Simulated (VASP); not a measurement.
# BiAu2 (Fd-3m) in VASP: single point with PBEsol

Aim: the single point of BiAu2 with PBEsol.

Everything below comes from runs of VASP 6.6.1. Logs are shortened: lines on timing, memory, paths and dates and some standing lists are left out, and cuts for length are marked.

## Step 1: The cell of the first run

It takes space group Fd-3m (No. 227, cubic). The conventional cell has a = 8.201 Å, b = 8.201 Å, c = 8.201 Å, α = 90.00°, β = 90.00°, γ = 90.00°. Bi (site symmetry -43m) has 12 Au at 3.40 Å and 4 Bi at 3.55 Å within 4.5 Å. Au (site symmetry -3m) has 6 Au at 2.90 Å and 6 Bi at 3.40 Å within 3.8 Å.

## Step 2: Single point, PBEsol (22.98 Å³/atom)

INCAR reads:

```
SYSTEM = BiAu2
  ALGO = Fast
  EDIFF = 1E-6
  ENCUT = 520
  GGA = PS
  ISIF = 2
  ISMEAR = 0
  LASPH = .True.
  LCHARG = .True.
  LELF = .True.
  LREAL = .False.
  LVHAR = .True.
  LWAVE = .False.
  NBANDS = 46
  NELM = 60
  PREC = Accurate
  SIGMA = 0.1
```

KPOINTS reads:

```
k-points
0
Gamma
  8 8 8
  0 0 0
```

POSCAR reads:

```
BiAu2
1.0
    0.0000000000      4.1004411229      4.1004411229
    4.1004411229      0.0000000000      4.1004411229
    4.1004411229      4.1004411229      0.0000000000
Bi Au
2 4
Direct
    0.0000000000      0.0000000000      0.0000000000
    0.2500000000      0.2500000000      0.2500000000
    0.6250000000      0.6250000000      0.6250000000
    0.1250000000      0.6250000000      0.6250000000
    0.6250000000      0.6250000000      0.1250000000
    0.6250000000      0.1250000000      0.6250000000
```

Potentials or basis: VASP PAW PBE potentials, release 64 (Bi_d, Au).

Started as:

```bash
> cat potpaw_PBE.64/Bi_d/POTCAR potpaw_PBE.64/Au/POTCAR > POTCAR
> mpirun -np 1 vasp_std > vasp.out
```

OUTCAR:

```text
SYSTEM = BiAu2
   EDIFF = 1E-6
   ENCUT = 520
   GGA = PS
   ISIF = 2
   ISMEAR = 0
   LASPH = .True.
   LREAL = .False.
   NELM = 60
   PREC = Accurate

 ion  position               nearest neighbor table
   1  0.000  0.000  0.000-   4 3.40   5 3.40   6 3.40   3 3.40   4 3.40   5 3.40   3 3.40   4 3.40
                             6 3.40   3 3.40   5 3.40   6 3.40   2 3.55   2 3.55   2 3.55   2 3.55
   2  0.250  0.250  0.250-   4 3.40   5 3.40   6 3.40   3 3.40   4 3.40   6 3.40   3 3.40   4 3.40
                             5 3.40   3 3.40   5 3.40   6 3.40   1 3.55   1 3.55   1 3.55   1 3.55
   3  0.625  0.625  0.625-   4 2.90   5 2.90   6 2.90   5 2.90   6 2.90   4 2.90   1 3.40   2 3.40
                             1 3.40   2 3.40   1 3.40   2 3.40
   4  0.125  0.625  0.625-   3 2.90   5 2.90   6 2.90   3 2.90   5 2.90   6 2.90   1 3.40   2 3.40
                             2 3.40   1 3.40   2 3.40   1 3.40
   5  0.625  0.625  0.125-   3 2.90   3 2.90   4 2.90   6 2.90   6 2.90   4 2.90   1 3.40   2 3.40
                             1 3.40   2 3.40   1 3.40   2 3.40
   6  0.625  0.125  0.625-   3 2.90   5 2.90   3 2.90   4 2.90   5 2.90   4 2.90   1 3.40   2 3.40
                             1 3.40   2 3.40   1 3.40   2 3.40

  LATTYP: Found a face centered cubic cell.
 ALAT       =     8.2008822458

  Lattice vectors:

 A1 = (   0.0000000000,   4.1004411229,   4.1004411229)
 A2 = (   4.1004411229,   0.0000000000,   4.1004411229)
 A3 = (   4.1004411229,   4.1004411229,   0.0000000000)

Analysis of symmetry for initial positions (statically):
=====================================================================
 Subroutine PRICEL returns:
 Original cell was already a primitive cell.

 Routine SETGRP: Setting up the symmetry group for a
 face centered cubic supercell.

 Subroutine GETGRP returns: Found 48 space group operations
 (whereof 24 operations were pure point group operations)
 out of a pool of 48 trial point group operations.

The static configuration has the point symmetry T_d .
 The point group associated with its full space group is O_h .

Analysis of symmetry for dynamics (positions and initial velocities):
=====================================================================
 Subroutine PRICEL returns:
 Original cell was already a primitive cell.

 Routine SETGRP: Setting up the symmetry group for a
 face centered cubic supercell.

 Subroutine GETGRP returns: Found 48 space group operations
 (whereof 24 operations were pure point group operations)
 out of a pool of 48 trial point group operations.

The dynamic configuration has the point symmetry T_d .
 The point group associated with its full space group is O_h .

 Subroutine INISYM returns: Found 48 space group operations
 (whereof 24 operations are pure point group operations),
 and found     1 'primitive' translations

----------------------------------------------------------------------------------------

                                     Primitive cell

  volume of cell :     137.8865

  direct lattice vectors                    reciprocal lattice vectors
     0.000000000  4.100441123  4.100441123    -0.121938100  0.121938100  0.121938100
     4.100441123  0.000000000  4.100441123     0.121938100 -0.121938100  0.121938100
     4.100441123  4.100441123  0.000000000     0.121938100  0.121938100 -0.121938100

  length of vectors
     5.798899448  5.798899448  5.798899448     0.211202985  0.211202985  0.211202985

  position of ions in fractional coordinates (direct lattice)
     0.000000000  0.000000000  0.000000000
     0.250000000  0.250000000  0.250000000
     0.625000000  0.625000000  0.625000000
     0.125000000  0.625000000  0.625000000
     0.625000000  0.625000000  0.125000000
     0.625000000  0.125000000  0.625000000

  ion indices of the primitive-cell ions
   primitive index   ion index
                 1           1
                 2           2
                 3           3
                 4           4
                 5           5
                 6           6

----------------------------------------------------------------------------------------

 KPOINTS: k-points

Automatic generation of k-mesh.
 Grid dimensions read from file:
 generate k-points for:    8    8    8

 Generating k-lattice:

  Cartesian coordinates                     Fractional coordinates (reciprocal lattice)
    -0.015242263  0.015242263  0.015242263     0.125000000  0.000000000  0.000000000
     0.015242263 -0.015242263  0.015242263     0.000000000  0.125000000  0.000000000
     0.015242263  0.015242263 -0.015242263     0.000000000  0.000000000  0.125000000

  Length of vectors
     0.026400373  0.026400373  0.026400373

  Shift w.r.t. Gamma in fractional coordinates (k-lattice)
     0.000000000  0.000000000  0.000000000

 Subroutine IBZKPT returns following result:
 ===========================================

 Found     29 irreducible k-points:

 Following reciprocal coordinates:
            Coordinates               Weight
  0.000000  0.000000  0.000000      1.000000
  0.125000  0.000000  0.000000      8.000000
  0.250000  0.000000  0.000000      8.000000
  0.375000  0.000000  0.000000      8.000000
  0.500000  0.000000  0.000000      4.000000
  0.125000  0.125000  0.000000      6.000000
[... 16 lines left out ...]
  0.500000  0.250000  0.125000     48.000000
 -0.375000  0.250000  0.125000     24.000000
 [... further k-points ...]
   k-points           NKPTS =     29   k-points in BZ     NKDIM =     29   number of bands    NBANDS=     46
   number of dos      NEDOS =    301   number of ions     NIONS =      6
   total plane-waves  NPLWV = 110592
   dimension x,y,z NGX =    48 NGY =   48 NGZ =   48
   dimension x,y,z NGXF=    96 NGYF=   96 NGZF=   96
   ions per type =               2   4
   NGX,Y,Z   is equivalent  to a cutoff of  13.76, 13.76, 13.76 a.u.
   NGXF,Y,Z  is equivalent  to a cutoff of  27.52, 27.52, 27.52 a.u.
 SYSTEM =  BiAu2
   PREC   = accura    normal or accurate (medium, high low for compatibility)
   ISTART =      0    job   : 0-new  1-cont  2-samecut
   ICHARG =      2    charge: 1-file 2-atom 10-const
   ISPIN  =      1    spin polarized calculation?
   LNONCOLLINEAR =      F non collinear calculations
   LSORBIT =      F    spin-orbit coupling
   LASPH  =      T    aspherical Exc in radial PAW
   ENCUT  =  520.0 eV  38.22 Ry    6.18 a.u.  10.78 10.78 10.78*2*pi/ulx,y,z
   NELM   =     60;   NELMIN=  2; NELMDL= -5     # of ELM steps
   EDIFF  = 0.1E-05   stopping-criterion for ELM
   LREAL  =      F    real-space projection
   EDIFFG = 0.1E-04   stopping-criterion for IOM
   NSW    =      0    number of steps for IOM
   IBRION =     -1    ionic relax: 0-MD 1-quasi-New 2-CG
   NFREE  =      0    steps in history (QN), initial steepest desc. (CG)
   ISIF   =      2    stress and relaxation
   ISYM   =      2    0-nonsym 1-usesym 2-fastsym
   POTIM  = 0.5000    time-step for ionic-motion
   TEBEG  =    0.0;   TEEND  =   0.0 temperature during run
   PSTRESS=    0.0 pullay stress
   NELECT =      74.0000    total number of electrons
   NUPDOWN=      -1.0000    fix difference up-down
   EMIN   =  10.00;   EMAX   =-10.00  energy-range for DOS
   EFERMI =   0.00;   METHOD = LEGACY
   ISMEAR =     0;   SIGMA  =   0.10  broadening in eV -4-tet -1-fermi 0-gaus
   EFERMI_NEDOS =   21; number of points for ismear=-14 and -15
   IALGO  =     68    algorithm
   IMIX   =      4    mixing-type and parameters
     AMIX     =   0.40;   BMIX     =  1.00
     AMIX_MAG =   1.60;   BMIX_MAG =  1.00
  volume/ion in A,a.u.               =      22.98       155.08
  Fermi-wavevector in a.u.,A,eV,Ry     =   1.330388  2.514068 24.081372  1.769931
  Thomas-Fermi vector in A             =   2.459478
   LORBIT       =      0    0 simple, 1 ext, 2 COOP (PROOUT), +10 PAW based schemes
   GGA     = PS    functional components
   LHFCALC =     F    Hartree Fock is set to
   AEXX    =    0.0000 exact exchange contribution
   IVDW    =     0    specifies the selected vdW correction
   LEPSILON=     F    determine dielectric tensor
   LRPA    =     F    only Hartree local field effects (RPA)
 non-spin polarized calculation
 RMM-DIIS sequential band-by-band and
 Gauss-broadening in eV      SIGMA  =   0.10
  energy-cutoff  :      520.00
  volume of cell :      137.89
 maximum number of plane-waves:      3733
 NGX is ok and might be reduce to    48
   NGX = 21   NGY = 21   NGZ = 21

 number of electron      74.0000005 magnetization

 Free energy of the ion-electron system (eV)
  ---------------------------------------------------
  ext. energy  EPLUGINS =         0.00000000
  ---------------------------------------------------
  free energy    TOTEN  =       -24.29169131 eV

  energy without entropy =      -24.28091411  energy(sigma->0) =      -24.28630271

 E-fermi :   7.7129     XC(G=0): -11.4611

 val. band max:        7.7069860514   @ k =   0.2500   0.1250   0.0000
 cond. band min:       7.7471423399   @ k =  -0.2500   0.1250   0.0000
 fundamental gap:      0.0401562885
 Fermi energy:         7.7128648376

 k-point     1 :       0.0000    0.0000    0.0000
  band No.  band energies     occupation
      1     -15.2959      2.00000
      2     -15.2959      2.00000
      3     -15.2959      2.00000
      4     -15.2814      2.00000
      5     -15.2814      2.00000
      6     -15.2323      2.00000
[... 38 lines left out ...]
     45      10.7504      0.00000
     46      14.8153      0.00000

 k-point     2 :       0.1250    0.0000    0.0000
  band No.  band energies     occupation
      1     -15.2974      2.00000
      2     -15.2974      2.00000
      3     -15.2948      2.00000
      4     -15.2793      2.00000
      5     -15.2793      2.00000
      6     -15.2351      2.00000
[... 38 lines left out ...]
     45      11.5542      0.00000
     46      14.1025      0.00000

 k-point     3 :       0.2500    0.0000    0.0000
  band No.  band energies     occupation
      1     -15.2998      2.00000
      2     -15.2998      2.00000
      3     -15.2924      2.00000
      4     -15.2756      2.00000
      5     -15.2756      2.00000
      6     -15.2390      2.00000
[... 38 lines left out ...]
     45      12.7258      0.00000
     46      13.6999      0.00000

 k-point     4 :       0.3750    0.0000    0.0000
  band No.  band energies     occupation
      1     -15.3013      2.00000
      2     -15.3013      2.00000
      3     -15.2902      2.00000
      4     -15.2730      2.00000
      5     -15.2730      2.00000
      6     -15.2418      2.00000
[... 920 lines left out ...]
     45      12.8135      0.00000
     46      14.0939      0.00000

 k-point    23 :       0.5000    0.2500    0.1250
  band No.  band energies     occupation
      1     -15.3058      2.00000
      2     -15.3037      2.00000
      3     -15.2833      2.00000
      4     -15.2702      2.00000
      5     -15.2653      2.00000
      6     -15.2513      2.00000
[... 38 lines left out ...]
     45      13.5294      0.00000
     46      13.9287      0.00000

 k-point    24 :      -0.3750    0.2500    0.1250
  band No.  band energies     occupation
      1     -15.3071      2.00000
      2     -15.3042      2.00000
      3     -15.2804      2.00000
      4     -15.2678      2.00000
      5     -15.2653      2.00000
      6     -15.2509      2.00000
[... 38 lines left out ...]
     45      13.4759      0.00000
     46      14.5546      0.00000

 [... further k-points ...]

------------------------ aborting loop because EDIFF is reached ----------------------------------------

  FORCE on cell =-STRESS in cart. coord.  units (eV):
  Direction    XX          YY          ZZ          XY          YZ          ZX
  --------------------------------------------------------------------------------------
  -------------------------------------------------------------------------------------
  Total       -7.9149894     -7.9149894     -7.9149894     -0.0000000      0.0000000      0.0000000
  in kB      -91.9685171    -91.9685171    -91.9685171     -0.0000000      0.0000000      0.0000000
  external PRESSURE =     -91.9685171 kB  Pullay stress =       0.0000000 kB

 VOLUME and BASIS-vectors are now :
 -----------------------------------------------------------------------------
  energy-cutoff  :      520.00
  volume of cell :      137.89
      direct lattice vectors                 reciprocal lattice vectors
     0.000000000  4.100441123  4.100441123    -0.121938100  0.121938100  0.121938100
     4.100441123  0.000000000  4.100441123     0.121938100 -0.121938100  0.121938100
     4.100441123  4.100441123  0.000000000     0.121938100  0.121938100 -0.121938100

 POSITION                                       TOTAL-FORCE (eV/Angst)
 -----------------------------------------------------------------------------------
      0.00000      0.00000      0.00000        -0.000000     -0.000000     -0.000000
      2.05022      2.05022      2.05022         0.000000     -0.000000      0.000000
      5.12555      5.12555      5.12555        -0.000000      0.000000     -0.000000
      5.12555      3.07533      3.07533        -0.000000      0.000000     -0.000000
      3.07533      3.07533      5.12555        -0.000000      0.000000     -0.000000
      3.07533      5.12555      3.07533        -0.000000      0.000000     -0.000000
 -----------------------------------------------------------------------------------
    total drift:                               -0.000000      0.000000     -0.000000

  FREE ENERGIE OF THE ION-ELECTRON SYSTEM (eV)
  ---------------------------------------------------
  free  energy   TOTEN  =       -24.2916913131 eV

  energy  without entropy=      -24.2809141079  energy(sigma->0) =      -24.28630271
```

Wall time 3.1 min (1 thread of Oxide Virtual Turin-like, shared host); peak memory 0.37 GiB.

Results:

```
Free energy            : -24.2917 eV
Pressure               : -9.2 GPa
Band gap on the k mesh : zero (bands 37 and 38 overlap by 1.85 eV)
```

Levels at points of the mesh, in eV from the Fermi level:
```csv
k point,band 35,band 36,band 37,band 38,band 39,band 40
"(0.00, 0.00, 0.00)",-1.61,-1.61,-0.02,-0.02,-0.02,0.39
"(0.50, 0.00, 0.00)",-1.73,-1.62,0.35,0.54,0.54,1.97
"(0.50, 0.50, 0.00)",-1.40,-1.40,1.16,1.16,2.69,2.69
```

Caveat: the cell stands under tension; the PAW data sets were made with another functional, which shifts forces and pressure a little; spin-orbit coupling is left out, which moves the levels of the heavy elements.

The gap in the log of VASP goes by the Fermi energy; the results here count the filled bands.